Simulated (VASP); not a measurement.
Sr2NCl, 4 atoms in the cell. Symmetry: R-3m, No. 166, trigonal system. The conventional cell has a = 3.893 Å, b = 3.893 Å, c = 21.116 Å, α = 90.00°, β = 90.00°, γ = 120.00°. Sr (site symmetry 3m) is surrounded by 3 N at 2.62 Å. Around N (site symmetry -3m) lie 6 Sr at 2.62 Å. Around Cl (site symmetry -3m) lie 6 Sr at 3.13 Å. The cell comes from a database or a generator and needn't be the stable form of this composition.

```yaml
Program: VASP 6.6.1
Task: single point
Functional: PBE
Potentials_or_basis: VASP PAW PBE potentials, release 64 (Sr_sv, N, Cl)
Cutoff: 520 eV
k_mesh: 6 × 6 × 6
Occupations: gaussian, width 0.1 eV
Spin: no spin polarisation
Dipole_correction: no
Further_INCAR_settings: ALGO = Normal; EDIFF = 1e-06; NBANDS = 24
```

Potentials or basis: VASP PAW PBE potentials, release 64 (Sr_sv, N, Cl).

Run with:

```bash
$ cat potpaw_PBE.64/Sr_sv/POTCAR potpaw_PBE.64/N/POTCAR potpaw_PBE.64/Cl/POTCAR > POTCAR
$ mpirun -np 1 vasp_std > vasp.out
```

Hardware: 1 thread of Intel(R) Xeon(R) 6975P-C (Granite Rapids), on a shared host.

Q: Estimate the wall time of this run.

A: It took 2.6 min on 1 thread of Intel(R) Xeon(R) 6975P-C (Granite Rapids), on a shared host, peak memory 0.43 GiB. Counts: scf iterations 16, k points 32.
